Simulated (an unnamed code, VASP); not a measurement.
**Cross-check of SnS between VASP and the unnamed code**

Aim: how closely do two programs agree when they are given the same cell, functional and k mesh? The cell is taken from a series of VASP runs on this material, whose earlier steps may have relaxed, scaled or displaced it; both programs get it as it stands.

Calculated with the unnamed code; plane waves, with VASP 6.6.1 beside it; elastic constants at PBEsol.

### 1. Set-up

It takes space group Fm-3m (No. 225, cubic). The conventional cell has a = 5.727 Å, b = 5.727 Å, c = 5.727 Å, α = 90.00°, β = 90.00°, γ = 90.00°. Nearest to Sn lie 6 S at 2.86 Å. Nearest to S lie 6 Sn at 2.86 Å. Farther neighbours and most contacts between anions are not listed.

Coordinates:

```cif
data_structure
_symmetry_space_group_name_H-M 'Fm-3m'
_symmetry_Int_Tables_number 225
_cell_length_a 5.7266
_cell_length_b 5.7266
_cell_length_c 5.7266
_cell_angle_alpha 90.000
_cell_angle_beta 90.000
_cell_angle_gamma 90.000
_cell_volume 187.80
loop_
_atom_site_label
_atom_site_type_symbol
_atom_site_symmetry_multiplicity
_atom_site_Wyckoff_symbol
_atom_site_fract_x
_atom_site_fract_y
_atom_site_fract_z
_atom_site_occupancy
Sn1 Sn 4 b 0.50000 0.00000 0.00000 1
S1 S 4 a 0.00000 0.00000 0.00000 1
```

### 2. The unnamed code: elastic constants, PBEsol

The unnamed code runs on its default PAW (the set named soft_2) files.

Elastic constants are differences of stresses under small strains, so they test the stress and the mesh.

The input, input.yaml:

```yaml
crystal:
  lattice:
    - [0.0, 2.8633114661, 2.8633114661]
    - [2.8633114661, 0.0, 2.8633114661]
    - [2.8633114661, 2.8633114661, 0.0]
  atoms:
    - { symbol: Sn, position: [0.5, 0.5, 0.5] }
    - { symbol: S, position: [0.0, 0.0, 0.0] }
hamiltonian:
  xc: pbesol
  pseudopotentials: { kind: paw }
kpoints:
  mp_grid: { grid: [8, 8, 8] }
scf:
  occupations: { method: gaussian, width: 0.03 }
elastic:
  mode: relaxed_ion
  stencil: two_point
output:
  forces: true
  stress: true
```

Launch:

```bash
$ dft run input.yaml --threads 4 --pin off --max-ram 9216MiB --backend cpu --events-out ev --progress --plain --runs-dir out
```

Numbers of over 12 decimals in the logs are rounded to 6 here.

The log of the run:

```text
Engine: dft, aarch64-unknown-linux-gnu
Pseudopotentials: kind: paw
Pseudopotential: Sn, paw, valence charge 14, recommended cutoff 420 eV (normal), Sn.paw
Pseudopotential: S, paw, valence charge 6, recommended cutoff 420 eV (normal), S.paw
Functional definition: PBEsol
  exchange = pbesol_x
  correlation = pbesol_c
Crystal: 2 atoms, lattice volume = 46.950 Å³
Basis set: ecut = 420 eV, 941 PW (Γ), exchange–correlation on 60×60×60 points (8 copies of the dense FFT grid, shifted against one another)
Bands: 14, of which v1, the nominal top of the filled ones, is band 10 counted from 1 (9 counted from 0)
Symmetry: 48 space group operations
Space group: Fm-3m (ITA 225), of the structure as read, at distance tolerance 3.6e-5 Å
k-points: 29 of 512
Non-local potential: Sn, projectors of the file, l = 0: 2, l = 1: 2, l = 2: 2, l = 3: 2
Non-local potential: S, projectors of the file, l = 0: 2, l = 1: 2, l = 2: 2
PAW form: soft (Blöchl's): semilocal exchange-correlation on the pseudo side does not see the compensation charge
PAW frozen core: Sn, regenerated for the run's functional, and the local potential with it (the file was generated under x = pbe(κ = 0.804, μ = 0.219515), c = pbe(β = 0.066725))
PAW frozen core: S, regenerated for the run's functional, and the local potential with it (the file was generated under x = pbe(κ = 0.804, μ = 0.219515), c = pbe(β = 0.066725))
PAW one-centre angular grid: Sn, 590 points (default); XC on 64 Gauss nodes
PAW one-centre angular grid: S, 110 points (default); XC on 64 Gauss nodes
Initial density: superposition of atomic densities (neutral atoms: chi_scale 0, normalization atom), corrected by the library's trained network
Initial wavefunctions: pseudopotential atomic-orbital guess
Functional: x = pbesol(κ = 0.804, μ = 0.123457), c = pbesol(β = 0.046)
SCF iter   1: F=—  HF=-6835.574651 eV  |F-HF|=—  |Δ(HF+E_count)|=         —  Δρ=5.07e-3  dr2=2.10e-2  ethr=1.77e-3  ⟨swp⟩=6.0  Hψ=2395  notcnv=0
preconditioner: auto → none  [insulator: Δε(μ)=0.722 eV  Ē_g=17.583 eV  σ=0.030 eV  W_gap=1.00  n_scr=14 (ndim 8)  ℏωp=24.2 eV  f_vac=0.000  D(μ)=0.00/eV (n_scr^D=0)  ε∞_Penn≈2.9]
SCF iter   2: F=—  HF=-6835.567586 eV  |F-HF|=—  |Δ(HF+E_count)|=   7.06e-3  Δρ=2.06e-3  dr2=3.75e-3  ethr=1.05e-4  ⟨swp⟩=2.3  Hψ=846  notcnv=0
SCF iter   3: F=—  HF=-6835.566557 eV  |F-HF|=—  |Δ(HF+E_count)|=   1.03e-3  Δρ=3.23e-4  dr2=6.11e-5  ethr=1.88e-5  ⟨swp⟩=2.1  Hψ=506  notcnv=0
SCF iter   4: F=—  HF=-6835.566556 eV  |F-HF|=—  |Δ(HF+E_count)|=   1.08e-6  Δρ=5.51e-5  dr2=1.60e-6  ethr=3.05e-7  ⟨swp⟩=2.9  Hψ=686  notcnv=0
SCF iter   5: F=—  HF=-6835.566557 eV  |F-HF|=—  |Δ(HF+E_count)|=   1.22e-6  Δρ=2.41e-5  dr2=2.79e-7  ethr=7.98e-9  ⟨swp⟩=2.0  Hψ=696  notcnv=0
SCF iter   6: F=—  HF=-6835.566557 eV  |F-HF|=—  |Δ(HF+E_count)|=   1.54e-7  Δρ=3.99e-6  dr2=6.48e-9  ethr=1.40e-9  ⟨swp⟩=2.0  Hψ=689  notcnv=0
SCF iter   7: F=—  HF=-6835.566557 eV  |F-HF|=—  |Δ(HF+E_count)|=   1.78e-9  Δρ=6.52e-7  dr2=1.89e-10  ethr=3.24e-11  ⟨swp⟩=2.0  Hψ=691  notcnv=0
SCF iter   8: F=—  HF=-6835.566557 eV  |F-HF|=—  |Δ(HF+E_count)|=  5.46e-11  Δρ=6.53e-8  dr2=2.01e-12  ethr=9.47e-13 (applied; sched 1.00e-12)  ⟨swp⟩=2.0  Hψ=692  notcnv=0
SCF iter   9: F=-6835.566557 eV  HF=-6835.566557 eV  |F-HF|=1.82e-12  |Δ(HF+E_count)|=  9.09e-13  Δρ=4.11e-9  dr2=1.08e-14  ethr=1.00e-12  ⟨swp⟩=5.0  Hψ=1493  notcnv=0
SCF 1 converged in 9 iterations: F = -6835.566557 eV  dr2 = 1.08e-14
  greatest PAW one-centre occupation: 0.993 electrons in one spin orbital (limit 2), on the Sn atom at site 0 (counted from 0), in its partial waves of l = 2
Crystal: 2 atoms, lattice volume = 46.856 Å³
Symmetry: 16 space group operations
k-points: 59 of 512
Initial density: handed on by an earlier stage of this run
Initial wavefunctions: those handed on with the density
iter 1 solved again at ethr=3.00e-8 eV; its pass at ethr=3.10e-3 eV (dr2=6.00e-6 eV) is discarded
[...]
preconditioner: auto → none  [insulator: Δε(μ)=0.706 eV  Ē_g=17.617 eV  σ=0.030 eV  W_gap=1.00  n_scr=14 (ndim 8)  ℏωp=24.3 eV  f_vac=0.000  D(μ)=0.00/eV (n_scr^D=0)  ε∞_Penn≈2.9]
[...]
SCF 2 converged in 6 iterations: F = -6835.566215 eV  dr2 = 5.59e-14
Crystal: 2 atoms, lattice volume = 47.044 Å³
[...]
preconditioner: auto → none  [insulator: Δε(μ)=0.701 eV  Ē_g=17.603 eV  σ=0.030 eV  W_gap=1.00  n_scr=14 (ndim 8)  ℏωp=24.2 eV  f_vac=0.000  D(μ)=0.00/eV (n_scr^D=0)  ε∞_Penn≈2.9]
[...]
SCF 3 converged in 4 iterations: F = -6835.566708 eV  dr2 = 4.21e-14
Symmetry: 8 space group operations
k-points: 95 of 512
[...]
preconditioner: auto → none  [insulator: Δε(μ)=0.690 eV  Ē_g=17.609 eV  σ=0.030 eV  W_gap=1.00  n_scr=14 (ndim 8)  ℏωp=24.2 eV  f_vac=0.000  D(μ)=0.00/eV (n_scr^D=0)  ε∞_Penn≈2.9]
SCF iter   2: F=—  HF=-6835.566543 eV  |F-HF|=—  |Δ(HF+E_count)|=   4.14e-6  Δρ=1.41e-5  dr2=6.52e-8  ethr=1.75e-9  ⟨swp⟩=1.1  Hψ=1339  notcnv=0
SCF iter   3: F=—  HF=-6835.566544 eV  |F-HF|=—  |Δ(HF+E_count)|=   2.56e-8  Δρ=1.76e-6  dr2=8.59e-10  ethr=3.26e-10  ⟨swp⟩=2.3  Hψ=1775  notcnv=0
SCF iter   4: F=—  HF=-6835.566544 eV  |F-HF|=—  |Δ(HF+E_count)|=  6.65e-10  Δρ=1.06e-7  dr2=3.07e-12  ethr=4.30e-12  ⟨swp⟩=2.3  Hψ=1850  notcnv=0
SCF iter   5: F=—  HF=-6835.566544 eV  |F-HF|=—  |Δ(HF+E_count)|=  9.09e-13  Δρ=2.59e-8  dr2=1.92e-13  ethr=1.00e-12  ⟨swp⟩=5.1  Hψ=5032  notcnv=0
SCF iter   6: F=-6835.566544 eV  HF=-6835.566544 eV  |F-HF|=3.64e-12  |Δ(HF+E_count)|=    0.00e0  Δρ=6.86e-9  dr2=8.06e-15  ethr=1.00e-12  ⟨swp⟩=4.3  Hψ=4152  notcnv=0
SCF 4 converged in 6 iterations: F = -6835.566544 eV  dr2 = 8.06e-15
iter 1 solved again at ethr=1.00e-12 eV; its pass at ethr=3.10e-3 eV (dr2=7.92e-11 eV) is discarded
SCF iter   1: F=—  HF=-6835.566539 eV  |F-HF|=—  |Δ(HF+E_count)|=         —  Δρ=8.42e-7  dr2=8.54e-11  ethr=1.00e-12  ⟨swp⟩=3.3  Hψ=9473  notcnv=0
SCF iter   2: F=—  HF=-6835.566544 eV  |F-HF|=—  |Δ(HF+E_count)|=   4.12e-6  Δρ=4.31e-7  dr2=1.70e-11  ethr=4.27e-13 (applied; sched 1.00e-12)  ⟨swp⟩=2.0  Hψ=1805  notcnv=0
SCF iter   3: F=—  HF=-6835.566544 eV  |F-HF|=—  |Δ(HF+E_count)|=  3.09e-11  Δρ=1.39e-7  dr2=1.15e-12  ethr=8.49e-14 (applied; sched 1.00e-12)  ⟨swp⟩=2.6  Hψ=1848  notcnv=0
SCF iter   4: F=-6835.566544 eV  HF=-6835.566544 eV  |F-HF|=9.09e-13  |Δ(HF+E_count)|=  8.19e-12  Δρ=1.29e-8  dr2=3.53e-14  ethr=1.00e-12  ⟨swp⟩=3.0  Hψ=4839  notcnv=0
SCF 5 converged in 4 iterations: F = -6835.566544 eV  dr2 = 3.53e-14
SCF converged after 9 iterations
Free energy (F): -6835.566557 eV
Harris-Foulkes:  -6835.566557 eV  (|F-HF|=1.82e-12)
Internal energy: -6835.566557 eV  (E = F + TS)
E sigma→0 (E₀):  -6835.566557 eV
Fermi energy:    9.322285 eV
--- Per-component energies (eV) ---
  E_band       = -93.002957
  E_kinetic    = 291.941603
  E_local      = -1028.472780  (includes V_loc(G=0)·N_el)
  E_nonlocal   = -2.253158
  E_hartree    = 592.130931
  E_xc         = -476.455800
  E_vxc        = -185.266463  (∫ρ·V_xc dr)
  E_paw        = -4645.305530  (= ΣΔE_a)
  E_vpaw       = -353.214017  (= ΣTr[D̂ρ^β])
  E_aug_tail   = 0.000001  (compensation charges beyond the density's cutoff)
  E_ewald      = -1567.498613
  E_core_change = 0.346789  (= ΣΔE_core)
  E_smearing   = -0.000000  (= −TS)
  E_closure    = 0.000000  (closes the sum)
  Σ components = -6835.566557   (vs F -6835.566557, Δ=0.00e0)
--- Forces (eV/Å), atoms counted from 1 ---
  atom   1  Sn     0.00000000    -0.00000000    -0.00000000
  atom   2  S     -0.00000000     0.00000000    -0.00000000
  max |Σ_I F_I| component: 7.02e-29 eV/Å
--- Stress (GPa, compression-positive) ---
        0.414574       0.000000      -0.000000
        0.000000       0.414574      -0.000000
        0.000000      -0.000000       0.414574
  P = ⅓ Tr σ = 0.4146 GPa (4.146 kbar)
--- Band table (eV; the first three rows and the last of 29) ---
  k-point 0: bands = [... 6 lower, 4.3705, 6.3675, 6.3675, 6.3675, 14.0427, 14.0427, 14.0427, 14.8719]
  k-point 1: bands = [... 6 lower, 3.5340, 6.3865, 6.3865, 7.0674, 12.8458, 13.0702, 13.0702, 15.0983]
  k-point 2: bands = [... 6 lower, 2.1851, 6.4495, 6.4495, 8.0157, 11.3940, 11.7456, 11.7456, 15.3992]
  k-point 28: bands = [... 6 lower, 1.9703, 3.7371, 3.7371, 8.0327, 10.8233, 13.5025, 13.5025, 16.8147]
--- Elastic constants: 2 strain directions × 2 members + reference (group order 48) ---
  dense FFT box of the reference and of every strained cell: 30×30×30
  strains applied: 11, 23; error gains: componentwise 1.00 (the most a stress slope's error grows in a printed constant), spectral 1.73 (1 for all six strains in a standard setting)
  C = ∂σ_k/∂η_j (tension-positive GPa; Voigt order 11 22 33 23 13 12):
       159.178     14.935     14.935     -0.000     -0.000      0.000
        14.935    159.178     14.935      0.000      0.000      0.000
        14.935     14.935    159.178      0.000      0.000      0.000
         0.000     -0.000     -0.000     19.540     -0.000      0.000
        -0.000      0.000      0.000     -0.000     19.540      0.000
         0.000     -0.000     -0.000     -0.000     -0.000     19.540
  reference stress σ⁰ (GPa):     -0.415     -0.415     -0.415      0.000      0.000     -0.000
  C* (energy form; C + prestress term) asymmetry max|C*_kj − C*_jk| = 7.105e-15 GPa — a small one proves nothing (zero by symmetry where the batch's group is 432, −43m or m−3m); a large one is finite-difference/SCF noise where every solve meets its electron count
  moduli (Voigt/Reuss/Hill, GPa): K = 63.02/63.02/63.02   G = 40.57/27.58/34.08   E = 86.62   ν = 0.271
  mechanically stable: yes (min eigenvalue of sym C = 19.54 GPa)
  strain η (Voigt 11):  stress-route row diagonal C_11 = 159.18 GPa, energy-path curvature d²(F+E_count+ΔE)/dδ²/Ω₀ = 159.12 GPa
         δ    σ_11 (GPa)             F (eV)   n_scf  n_hpsi   n_pw
    -2.000e-3      -0.7368       -6835.5662154       6   15242    941   relax 0 steps, max|allowed force component| 6.16e-30 eV/Å
     2.000e-3      -0.1001       -6835.5667079       4   12754    941   relax 0 steps, max|allowed force component| 4.67e-29 eV/Å
  strain η (Voigt 23):  stress-route row diagonal C_44 = 19.54 GPa, energy-path curvature d²(F+E_count+ΔE)/dδ²/Ω₀ = 19.73 GPa
         δ    σ_23 (GPa)             F (eV)   n_scf  n_hpsi   n_pw
    -2.000e-3      -0.0391       -6835.5665435       6   25255    941   relax 0 steps, max|allowed force component| 5.80e-29 eV/Å
     2.000e-3       0.0391       -6835.5665435       4   19719    941   relax 0 steps, max|allowed force component| 1.41e-28 eV/Å
```

The job ended after 6.9 s (4 threads of Arm Neoverse N1, shared host; peak memory 0.46 GiB).

In the SCF lines HF is the Harris–Foulkes energy and dr2 the Hartree energy of the density residual, in eV; the loop may stop once dr2 is under the threshold and the program's other checks hold. Hψ counts applications of the Hamiltonian.

The run ends at a pressure of 0.41 GPa.

[end of part 1 of 2]

[Lines on the potential files, build, host, timing and source positions are cut from VASP's logs without a mark.]

[Logs are printed without paths, hosts, clocks, repeated set-up lines and the standing remarks that a program may print on its own settings, such as how far it seeks lower states.]

[Hosts, paths, dates, database ids (printed as entryN), source tags and the programs' standing remarks are cut or masked in the printed files.]
